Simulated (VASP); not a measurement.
**A VASP study of SiO2 (Cristobalite) (PBE): structure first, properties next**

Wanted: the relaxed cell of SiO2 (Cristobalite) and its properties. The steps: full relaxation (PBE), second relaxation, density, ELF and potential (PBE), band structure (PBE), total and projected DOS (PBE), response to an electric field (PBE), volume scan with PBE, fit for PBE and total energy, forces and stress (PBE), changed input. The start is a cell from a database of measured crystal structures.

Program: VASP 6.6.1. Level of theory: PBE; plane waves and PAW (Si, O). Results are calculated unless marked as measured.

Report form: the programs' logs are mostly left out.

The database entry behind the starting cell lists a temperature of 340 K, so it need not match the best structure at ambient conditions.

## Step 1: The starting structure

Before any relaxation, the start is as follows. Symmetry: P4_12_12, No. 92, tetragonal system. Conventional cell: a = 4.982 Å, b = 4.982 Å, c = 6.963 Å, α = 90.00°, β = 90.00°, γ = 90.00°. Si has 4 O at 1.60 to 1.61 Å nearest. Nearest to O lie 2 Si at 1.60 to 1.61 Å. Farther neighbours and most contacts between anions are not listed.

Structure file:

```cif
data_structure
_symmetry_space_group_name_H-M 'P 1'
_symmetry_Int_Tables_number 1
_cell_length_a 4.9820
_cell_length_b 4.9820
_cell_length_c 6.9630
_cell_angle_alpha 90.000
_cell_angle_beta 90.000
_cell_angle_gamma 90.000
_cell_volume 172.82
loop_
_atom_site_label
_atom_site_type_symbol
_atom_site_fract_x
_atom_site_fract_y
_atom_site_fract_z
_atom_site_occupancy
Si1 Si 0.29897 0.29897 0.00000 1
Si2 Si 0.20103 0.79897 0.25000 1
Si3 Si 0.70103 0.70103 0.50000 1
Si4 Si 0.79897 0.20103 0.75000 1
O5 O 0.23989 0.10347 0.17813 1
O6 O 0.39653 0.73989 0.42813 1
O7 O 0.76011 0.89653 0.67813 1
O8 O 0.60347 0.26011 0.92813 1
O9 O 0.73989 0.39653 0.57187 1
O10 O 0.89653 0.76011 0.32187 1
O11 O 0.26011 0.60347 0.07187 1
O12 O 0.10347 0.23989 0.82187 1
```

## Step 2: Full relaxation (PBE)

The start need not lie at this functional's minimum. ISIF = 3 frees volume, shape and positions, and EDIFFG sets the threshold on forces and stress at which the search stops. PBE, the usual starting point, adds the gradient of the density.

Input file INCAR:

```
SYSTEM = SiO2
PREC = Accurate
ENCUT = 520
EDIFF = 1E-06
NELM = 100
ISMEAR = 0
SIGMA = 0.05
LREAL = .FALSE.
ALGO = Normal
GGA = PE
NBANDS = 44
LORBIT = 11
LWAVE = .FALSE.
LCHARG = .FALSE.
KPAR = 8
IBRION = 2
NSW = 60
ISIF = 3
EDIFFG = -0.01
```

Input file POSCAR:

```
SiO2
1.0
    4.9820000000      0.0000000000      0.0000000000
    0.0000000000      4.9820000000      0.0000000000
    0.0000000000      0.0000000000      6.9630000000
Si O
4 8
Direct
    0.2989700000      0.2989700000      0.0000000000
    0.2010300000      0.7989700000      0.2500000000
    0.7010300000      0.7010300000      0.5000000000
    0.7989700000      0.2010300000      0.7500000000
    0.2398900000      0.1034700000      0.1781300000
    0.3965300000      0.7398900000      0.4281300000
    0.7601100000      0.8965300000      0.6781300000
    0.6034700000      0.2601100000      0.9281300000
    0.7398900000      0.3965300000      0.5718700000
    0.8965300000      0.7601100000      0.3218700000
    0.2601100000      0.6034700000      0.0718700000
    0.1034700000      0.2398900000      0.8218700000
```

Input file KPOINTS:

```
Automatic mesh
0
Gamma
5 5 4
0 0 0
```

Potentials, in the order of the species: Si and O (PBE family, release 64).

The run is started by

```bash
$ mpirun -np 8 vasp_std
```

Run time: 6.3 min. Hardware: 8 MPI ranks of AMD EPYC 7R43, shared host; peak memory 2.9 GiB; 50 min of CPU time.

The gap is read on the k-mesh alone, so it is an upper bound where the band edges lie off the mesh. The run keeps the 8 symmetry operations of its start, so it cannot find a distortion of lower symmetry.

The steps of the relaxation (22 of 34):

```csv
step,energy less that of the first step (eV),largest force (eV/Å),pressure (GPa),volume (Å³)
1,0.0000,0.4018,6.39,172.82
3,-0.1242,0.1384,0.12,178.62
4,-0.1242,0.1326,0.23,178.51
6,-0.1261,0.0385,0.07,178.72
7,-0.1266,0.0358,0.00,178.88
9,-0.1277,0.0351,-0.05,179.32
10,-0.1279,0.0299,0.10,179.26
12,-0.1283,0.0391,0.16,179.35
14,-0.1293,0.1373,0.26,180.25
15,-0.1295,0.1083,0.23,179.99
17,-0.1300,0.0890,0.20,180.17
18,-0.1307,0.0641,0.16,180.45
20,-0.1315,0.0409,0.02,181.24
21,-0.1316,0.0403,0.01,181.30
23,-0.1328,0.0393,-0.05,181.84
25,-0.1335,0.0918,-0.36,184.00
26,-0.1340,0.0662,-0.25,183.18
28,-0.1345,0.0276,-0.11,183.33
29,-0.1345,0.0534,0.01,183.49
31,-0.1347,0.0208,-0.01,183.40
32,-0.1348,0.0232,0.09,183.39
34,-0.1350,0.0094,0.05,183.62
```

```csv
"conventional cell, symmetrised",before,after,change
a (Å),4.982,5.087,+2.1 %
b (Å),4.982,5.087,+2.1 %
c (Å),6.963,7.095,+1.9 %
volume (Å³/atom),14.40,15.30,+6.2 %
```

The atoms that moved most (Å, as changes of fractional coordinates times the final cell):

```
atom      dx      dy      dz  length
  O5   0.008  -0.053  -0.029   0.061
 O12  -0.053   0.008   0.029   0.061
 O11  -0.008  -0.053   0.029   0.061
  O9   0.008   0.053   0.029   0.061
  O6   0.053   0.008  -0.029   0.061
 O10   0.053  -0.008   0.029   0.061
  O7  -0.008   0.053  -0.029   0.061
  O8  -0.053  -0.008  -0.029   0.061
```

Final coordinates:

```cif
data_structure
_symmetry_space_group_name_H-M 'P 1'
_symmetry_Int_Tables_number 1
_cell_length_a 5.0873
_cell_length_b 5.0873
_cell_length_c 7.0951
_cell_angle_alpha 90.000
_cell_angle_beta 90.000
_cell_angle_gamma 90.000
_cell_volume 183.62
loop_
_atom_site_label
_atom_site_type_symbol
_atom_site_fract_x
_atom_site_fract_y
_atom_site_fract_z
_atom_site_occupancy
Si1 Si 0.29393 0.29393 0.00000 1
Si2 Si 0.20607 0.79393 0.25000 1
Si3 Si 0.70607 0.70607 0.50000 1
Si4 Si 0.79393 0.20607 0.75000 1
O5 O 0.24148 0.09310 0.17403 1
O6 O 0.40690 0.74148 0.42403 1
O7 O 0.75852 0.90690 0.67403 1
O8 O 0.59310 0.25852 0.92403 1
O9 O 0.74148 0.40690 0.57597 1
O10 O 0.90690 0.75852 0.32597 1
O11 O 0.25852 0.59310 0.07597 1
O12 O 0.09310 0.24148 0.82597 1
```

Numbers from this step:

```
electrons                       : 64
bands                           : 44
irreducible k-points            : 18
symmetry operations             : 8
free energy (TOTEN)             : -94.9279 eV
Fermi energy                    : -0.0399 eV
pressure                        : 0.04913 GPa
metallic                        : no
valence top at k                : 0, 0, 0
conduction bottom at k          : 0, 0, 0
least direct gap at k           : 0, 0, 0
SCF cycles over all ionic steps : 205
gap on the k-mesh               : 5.507 eV
least direct gap on the k-mesh  : 5.507 eV
```

It ends with a largest force of 0.009 eV/Å and a pressure of 0.05 GPa. The volume lies +6.2 % from that of the database's start.

## Step 3: Second relaxation

A relaxation keeps the plane waves of the cell it began with, so it is repeated from the new cell, on a basis made for it. The mesh changes with the cell too.

INCAR is that of step 2.

Input file POSCAR:

```
SiO2
1.0
    5.0872754644      0.0000000000      0.0000000000
    0.0000000000      5.0872754644      0.0000000000
    0.0000000000      0.0000000000      7.0950710064
Si O
4 8
Direct
    0.2939262699      0.2939262699      0.0000000000
    0.2060737301      0.7939262699      0.2500000000
    0.7060737301      0.7060737301      0.5000000000
    0.7939262699      0.2060737301      0.7500000000
    0.2414832675      0.0931000943      0.1740326250
    0.4068999057      0.7414832675      0.4240326250
    0.7585167325      0.9068999057      0.6740326250
    0.5931000943      0.2585167325      0.9240326250
    0.7414832675      0.4068999057      0.5759673750
    0.9068999057      0.7585167325      0.3259673750
    0.2585167325      0.5931000943      0.0759673750
    0.0931000943      0.2414832675      0.8259673750
```

Input file KPOINTS:

```
Automatic mesh
0
Gamma
5 5 3
0 0 0
```

The run is started by

```bash
$ mpirun -np 8 vasp_std
```

Wall time 41 s (8 MPI ranks); peak memory 2.6 GiB; 5.3 min of CPU time.

Little changed from the start: no atom moved by 0.005 Å and no cell edge by 0.1 %.

A gap read on the k-mesh alone can miss the band edges.

This step gave:

```
irreducible k-points            : 12
free energy (TOTEN)             : -94.9417 eV
Fermi energy                    : -0.0477 eV
pressure                        : -0.01584 GPa
SCF cycles over all ionic steps : 29
gap on the k-mesh               : 5.504 eV
least direct gap on the k-mesh  : 5.504 eV
```

It ends with a largest force of 0.008 eV/Å and a pressure of -0.02 GPa. The volume moved by only 0.08 %, so the volume is settled.

## Step 4: Density, ELF and potential (PBE)

The relaxed cell gets a fresh self-consistent run, on a basis set for its own volume, to fix the density and to check the remaining stress.

Changes to INCAR since step 3:

```diff
@@ -13,7 +13,5 @@
 LWAVE = .FALSE.
-LCHARG = .FALSE.
-KPAR = 8
-IBRION = 2
-NSW = 60
-ISIF = 3
-EDIFFG = -0.01
+LCHARG = .TRUE.
+ISIF = 2
+LELF = .TRUE.
+LVHAR = .TRUE.
```

Input file POSCAR:

```
SiO2
1.0
    5.0878797898      0.0000000000      0.0000000000
    0.0000000000      5.0878797898      0.0000000000
    0.0000000000      0.0000000000      7.0989239503
Si O
4 8
Direct
    0.2939156552      0.2939156552      0.0000000000
    0.2060843448      0.7939156552      0.2500000000
    0.7060843448      0.7060843448      0.5000000000
    0.7939156552      0.2060843448      0.7500000000
    0.2413494517      0.0931097110      0.1739663312
    0.4068902890      0.7413494517      0.4239663312
    0.7586505483      0.9068902890      0.6739663312
    0.5931097110      0.2586505483      0.9239663312
    0.7413494517      0.4068902890      0.5760336688
    0.9068902890      0.7586505483      0.3260336688
    0.2586505483      0.5931097110      0.0760336688
    0.0931097110      0.2413494517      0.8260336688
```

KPOINTS is that of step 3.

The run is started by

```bash
$ mpirun -np 8 vasp_std
```

Run time: 17 s. Hardware: 8 MPI ranks; peak memory 0.96 GiB.

Numbers from this step:

| Quantity | Value |
| --- | --- |
| SCF cycles | 14 |
| bands | 48 |
| free energy (TOTEN) | -94.9419 eV |
| Fermi energy | -0.0066 eV |
| pressure | -0.01728 GPa |

Valence electrons inside each PAW sphere by angular momentum. Sphere charges, by row:

```csv
atom,s (e),p (e),d (e),tot (e)
Si1,0.635,0.978,0,1.613
Si2,0.635,0.978,0,1.613
Si3,0.635,0.978,0,1.613
Si4,0.635,0.978,0,1.613
O5,1.546,3.692,0,5.238
O6,1.546,3.692,0,5.238
O7,1.546,3.692,0,5.238
O8,1.546,3.692,0,5.238
O9,1.546,3.692,0,5.238
O10,1.546,3.692,0,5.238
O11,1.546,3.692,0,5.238
O12,1.546,3.692,0,5.238
```

Electrostatic potential energy in the ac plane at fractional y = 0.241, with atoms of Si and O within 0.2 Å of it. With pseudopotentials it is smooth inside the atoms' cores, unlike the true potential.

Values in eV, 19 rows by 14 columns, each cell a mean:
```
  3  -2 -21 -56 -66 -50 -15 -37 -49 -36  -3   4   5   5
 -8 -23 -18 -21 -28 -17  -7 -42 -50 -44 -10  -2   0   2
-39 -50 -42 -10  -3  -1   1 -13 -31 -23 -19 -24 -14  -6
-42 -49 -40  -5   3   4   4   2  -4 -21 -53 -62 -48 -16
-14 -23 -10   4   6   6   6   3  -3 -31 -64 -67 -61 -20
  0   3   6   7   7   7   6   4  -2 -20 -52 -62 -47 -13
  3   6   7   7   7   7   6   5   2  -5 -16 -23 -14  -3
  5   6   7   7   7   7   7   6   5   1  -2  -2   0   3
  6   7   7   7   7   7   7   7   6   5   3   3   5   6
  7   7   7   7   7   7   7   7   7   7   6   6   7   7
  7   7   7   7   7   7   7   7   7   7   7   7   7   7
  7   7   7   7   7   7   7   7   7   7   7   7   7   7
  7   7   7   7   7   7   7   7   7   7   7   7   7   7
  7   7   7   6   7   7   7   7   7   7   7   7   7   7
  7   7   5   3   4   5   6   7   7   7   7   7   7   7
  7   5   2  -2  -1   1   4   6   7   7   7   7   7   7
  5   3  -3 -10 -13  -7  -1   4   6   7   7   7   7   7
  4  -1 -13 -41 -53 -35  -8   1   4   6   7   7   7   6
  3  -3 -27 -63 -67 -58 -17  -6 -11  -2   5   7   6   6
```
Columns run along a (5.1 Å; values clipped at the 3rd and 97th percentile), rows up along c (7.1 Å). Atoms in or near the plane, at fractional coordinates: Si at (0.79, 0.75), O at (0.59, 0.92), O at (0.09, 0.83).

Valence density in the ac plane at fractional y = 0.241, with atoms of Si and O within 0.2 Å of it. It is the smooth field of the valence electrons, not physical close to the nuclei.

Ten steps, logarithmic in the rise over the least value, from '0' (0.0 e/Å³) to '9' (6.7 e/Å³), each cell a mean:
```
34542468986312
67754468996434
89964347875446
89963224554246
77742112332035
44321001233333
21100001245432
10000001245432
00000001234421
00000000123210
00000000011100
00000000000000
00111000000000
01232100000000
12454310000000
13455420000000
13455421110000
12444333331000
23321356664201
```
Columns run along a (5.1 Å), rows up along c (7.1 Å). Atoms in or near the plane, at fractional coordinates: Si at (0.79, 0.75), O at (0.59, 0.92), O at (0.09, 0.83).

ELF in the ac plane at fractional y = 0.241, with atoms of Si and O within 0.2 Å of it. It is the smooth field of the valence electrons, not physical close to the nuclei.

Values, 19 rows by 14 columns, each cell a mean:
```
0.55 0.67 0.65 0.39 0.11 0.44 0.83 0.77 0.65 0.79 0.77 0.36 0.08 0.27
0.77 0.80 0.83 0.72 0.30 0.43 0.80 0.73 0.49 0.70 0.76 0.37 0.21 0.58
0.74 0.52 0.71 0.76 0.37 0.24 0.62 0.78 0.77 0.83 0.74 0.32 0.40 0.78
0.74 0.55 0.75 0.77 0.36 0.10 0.33 0.61 0.73 0.72 0.48 0.14 0.47 0.83
0.80 0.81 0.84 0.74 0.33 0.04 0.10 0.25 0.34 0.28 0.13 0.06 0.27 0.70
0.55 0.68 0.71 0.57 0.21 0.02 0.02 0.08 0.17 0.27 0.32 0.26 0.16 0.32
0.16 0.28 0.36 0.27 0.07 0.01 0.02 0.11 0.29 0.50 0.61 0.57 0.36 0.16
0.05 0.04 0.06 0.04 0.01 0.00 0.04 0.19 0.41 0.59 0.67 0.64 0.47 0.20
0.05 0.01 0.00 0.00 0.00 0.00 0.04 0.21 0.45 0.62 0.67 0.63 0.48 0.23
0.04 0.00 0.00 0.00 0.00 0.00 0.02 0.13 0.36 0.54 0.60 0.55 0.40 0.18
0.01 0.00 0.00 0.01 0.01 0.00 0.00 0.03 0.16 0.32 0.38 0.33 0.19 0.06
0.00 0.02 0.08 0.11 0.08 0.03 0.01 0.00 0.03 0.08 0.11 0.08 0.03 0.01
0.03 0.17 0.34 0.41 0.36 0.21 0.06 0.01 0.00 0.01 0.01 0.01 0.00 0.00
0.15 0.41 0.59 0.65 0.60 0.45 0.21 0.04 0.00 0.00 0.00 0.00 0.00 0.02
0.27 0.54 0.70 0.75 0.71 0.57 0.30 0.07 0.01 0.00 0.00 0.00 0.00 0.05
0.27 0.54 0.70 0.75 0.73 0.58 0.27 0.06 0.03 0.03 0.02 0.00 0.01 0.06
0.17 0.42 0.64 0.73 0.71 0.50 0.19 0.10 0.18 0.25 0.18 0.04 0.01 0.03
0.08 0.22 0.42 0.54 0.48 0.25 0.23 0.42 0.59 0.64 0.51 0.17 0.01 0.02
0.16 0.24 0.21 0.14 0.10 0.20 0.61 0.78 0.83 0.84 0.71 0.31 0.03 0.06
```
Columns run along a (5.1 Å), rows up along c (7.1 Å). Atoms in or near the plane, at fractional coordinates: Si at (0.79, 0.75), O at (0.59, 0.92), O at (0.09, 0.83).

In this run the pressure is -0.02 GPa, small enough to go on.

## Step 5: Band structure (PBE)

The mesh alone shows little of the dispersion and can miss band extrema, so KPOINTS_OPT adds a path through the symmetry points after the self-consistent cycle.

Input file INCAR:

```
SYSTEM = SiO2
PREC = Accurate
ENCUT = 520
EDIFF = 1E-06
NELM = 100
ISMEAR = 0
SIGMA = 0.05
LREAL = .FALSE.
ALGO = Normal
GGA = PE
NBANDS = 60
LORBIT = 11
LWAVE = .FALSE.
LCHARG = .FALSE.
KPAR = 8
```

POSCAR is that of step 4.

KPOINTS is that of step 4.

Input file KPOINTS_OPT:

```
Line mode
12
Line-mode
Reciprocal
  0.00000000   0.00000000   0.00000000 GAMMA
  0.00000000   0.50000000   0.00000000 X

  0.00000000   0.50000000   0.00000000 X
  0.50000000   0.50000000   0.00000000 M

  0.50000000   0.50000000   0.00000000 M
  0.00000000   0.00000000   0.00000000 GAMMA

  0.00000000   0.00000000   0.00000000 GAMMA
  0.00000000   0.00000000   0.50000000 Z

  0.00000000   0.00000000   0.50000000 Z
  0.00000000   0.50000000   0.50000000 R

  0.00000000   0.50000000   0.50000000 R
  0.50000000   0.50000000   0.50000000 A

  0.50000000   0.50000000   0.50000000 A
  0.00000000   0.00000000   0.50000000 Z

  0.00000000   0.50000000   0.00000000 X
  0.00000000   0.50000000   0.50000000 R

  0.50000000   0.50000000   0.00000000 M
  0.50000000   0.50000000   0.50000000 A
```

The run is started by

```bash
$ mpirun -np 8 vasp_std
```

Elapsed: 1.9 min, on 8 MPI ranks; peak memory 3.3 GiB.

Numbers from this step:

```
bands                             : 60
Fermi energy                      : -0.0841 eV
pressure                          : -0.01650 GPa
least gap on mesh and path        : 5.504 eV
least direct gap on mesh and path : 5.504 eV
```

The electronic bands at the labelled points (eV, zero at the valence-band top; v1 is the highest filled band, c1 the lowest empty one):

| point | v4 | v3 | v2 | v1 | c1 | c2 | c3 | c4 |
| --- | --- | --- | --- | --- | --- | --- | --- | --- |
| Γ | -0.67 | -0.25 | -0.25 | 0.00 | 5.50 | 8.65 | 8.65 | 8.87 |
| 0.45 of the way | -0.71 | -0.42 | -0.29 | -0.15 | 6.01 | 8.76 | 8.80 | 8.86 |
| X | -0.63 | -0.63 | -0.45 | -0.45 | 7.47 | 7.47 | 9.10 | 9.10 |
| 0.45 of the way | -0.63 | -0.63 | -0.55 | -0.55 | 7.79 | 7.79 | 8.92 | 8.92 |
| M | -0.59 | -0.59 | -0.55 | -0.55 | 8.49 | 8.49 | 8.57 | 8.57 |
| 0.45 of the way | -0.82 | -0.60 | -0.48 | -0.33 | 6.84 | 8.68 | 8.79 | 8.97 |
| Γ | -0.67 | -0.25 | -0.25 | 0.00 | 5.50 | 8.65 | 8.65 | 8.87 |
| 0.55 of the way | -0.61 | -0.45 | -0.30 | -0.13 | 5.89 | 7.69 | 8.86 | 9.13 |
| Z | -0.49 | -0.49 | -0.39 | -0.39 | 6.69 | 6.69 | 9.31 | 9.31 |
| 0.55 of the way | -0.76 | -0.76 | -0.23 | -0.23 | 7.15 | 7.15 | 9.01 | 9.01 |
| R | -0.92 | -0.92 | -0.16 | -0.16 | 7.70 | 7.70 | 8.70 | 8.70 |
| 0.45 of the way | -0.91 | -0.91 | -0.27 | -0.27 | 8.08 | 8.08 | 8.84 | 8.84 |
| A | -0.64 | -0.64 | -0.64 | -0.64 | 9.00 | 9.00 | 9.00 | 9.00 |
| 0.55 of the way | -0.76 | -0.76 | -0.27 | -0.27 | 7.36 | 7.36 | 9.18 | 9.18 |
| Z | -0.49 | -0.49 | -0.39 | -0.39 | 6.69 | 6.69 | 9.31 | 9.31 |
| jump to X | -0.63 | -0.63 | -0.45 | -0.45 | 7.47 | 7.47 | 9.10 | 9.10 |
| 0.55 of the way | -0.85 | -0.85 | -0.24 | -0.24 | 7.58 | 7.58 | 8.88 | 8.88 |
| R | -0.92 | -0.92 | -0.16 | -0.16 | 7.70 | 7.70 | 8.70 | 8.70 |
| jump to M | -0.59 | -0.59 | -0.55 | -0.55 | 8.49 | 8.49 | 8.57 | 8.57 |
| 0.45 of the way | -0.62 | -0.62 | -0.59 | -0.59 | 8.63 | 8.63 | 8.71 | 8.71 |
| A | -0.64 | -0.64 | -0.64 | -0.64 | 9.00 | 9.00 | 9.00 | 9.00 |

Of the projections kept (Si, O), the largest for each band there; the rest of the weight can lie on other orbitals:

```
point      v4      v3      v2      v1      c1       c2       c3       c4
    Γ  O 0.99  O 0.98  O 0.98  O 1.00  O 0.67  Si 0.70  Si 0.70   O 0.56
    X  O 0.98  O 0.98  O 0.98  O 0.98  O 0.70   O 0.70  Si 0.64  Si 0.64
    M  O 1.00  O 1.00  O 0.99  O 0.99  O 0.67   O 0.67   O 0.59   O 0.59
    Γ  O 0.99  O 0.98  O 0.98  O 1.00  O 0.67  Si 0.70  Si 0.70   O 0.56
    Z  O 0.98  O 0.98  O 1.00  O 1.00  O 0.74   O 0.74  Si 0.69  Si 0.69
    R  O 0.99  O 0.99  O 0.99  O 0.99  O 0.54   O 0.54   O 0.92   O 0.92
```

The path finds the gap of the mesh within 0.02 eV, so the mesh comes close to both band edges.

## Step 6: Total and projected DOS (PBE)

A density of states needs more k-points than a total energy; ISMEAR = -5 takes tetrahedra, and LORBIT projects the states on the PAW spheres. The mesh is finer than in the run before.

Changes to INCAR since step 5:

```diff
@@ -5,3 +5,3 @@
 NELM = 100
-ISMEAR = 0
+ISMEAR = -5
 SIGMA = 0.05
@@ -15 +15,2 @@
 KPAR = 8
+NEDOS = 2001
```

POSCAR is that of step 5.

Input file KPOINTS:

```
Automatic mesh
0
Gamma
7 7 5
0 0 0
```

The run is started by

```bash
$ mpirun -np 8 vasp_std
```

Run time: 43 s. Hardware: 8 MPI ranks; peak memory 3.4 GiB; 5.6 min of CPU time.

Numbers from this step:

```yaml
irreducible_k_points: 30
free_energy_toten: -94.9418 eV
fermi_energy: -0.2859 eV
pressure: -0.01696 GPa
```

The density of states has structure finer than the step of the table below, so its rows give means over 1 eV, whole bins alone (the curve runs from -12.0 to 9.61 eV). Peaks (eV: height): total -5.3: 21.7, -2.6: 14.5, -2.3: 18.7, -1.8: 19.2; O p -5.3: 13.2, -2.3: 11.4, -1.8: 12.5, -0.4: 9.71; O s 7.9: 0.369, 8.8: 0.647, 9.0: 0.546, 9.4: 0.360; Si p -5.3: 4.76, 8.8: 1.39; Si s -8.3: 0.986, -6.7: 0.469, 9.0: 0.604, 9.4: 0.665.

States under -12.0 eV and over 9.6 eV are left out. Density of states against energy, zero at the valence-band top; means over each step; values in states/eV/cell:

```csv
energy (eV),total,O p,O s,Si p,Si s
-11,0,0,0,0,0
-10,0.00904,0.00400,4.8e-5,5.8e-5,0.00349
-9,1.52,0.692,0.0345,0.0561,0.494
-8,2.46,1.17,0.0822,0.176,0.643
-7,2.19,1.15,0.0714,0.292,0.327
-6,2.86,1.60,0.0408,0.546,0.147
-5,6.96,4.22,0.0117,1.52,0.00902
-4,0,0,0,0,0
-3,6.90,3.84,0.124,0.205,0.0304
-2,12.3,7.73,0.0989,0.180,0.0291
-1,8.89,6.16,0.0564,0.0816,0.0351
0,3.88,2.86,0.0159,0.0226,0.0104
1,0,0,0,0,0
2,0,0,0,0,0
3,0,0,0,0,0
4,0,0,0,0,0
5,1.2e-4,0,2.1e-5,0,8.2e-6
6,0.390,0.0225,0.0664,0.00264,0.0338
7,1.16,0.114,0.176,0.0263,0.0979
8,2.16,0.249,0.286,0.129,0.199
9,7.33,0.787,0.345,0.808,0.398
```

The gap on this mesh is 5.50 eV. In the top eV of the valence band the largest shares in the PAW spheres are O p 72 %. The rest lies in smaller channels or between the spheres.

(Part 1 of 2 ends here.)

[Lines on the potential files, build, host, timing and source positions are cut from VASP's logs without a mark.]

[Logs are printed without paths, hosts, clocks, repeated set-up lines and the standing remarks that a program may print on its own settings, such as how far it seeks lower states.]

[Hosts, paths, dates, database ids (printed as entryN), source tags and the programs' standing remarks are cut or masked in the printed files.]

[A measured line is paired with the nearest computed mode of its activity, which favours agreement.]

[In band tables of VASP the shares of atoms and orbitals are scaled to a sum of 1 inside the atoms' spheres.]
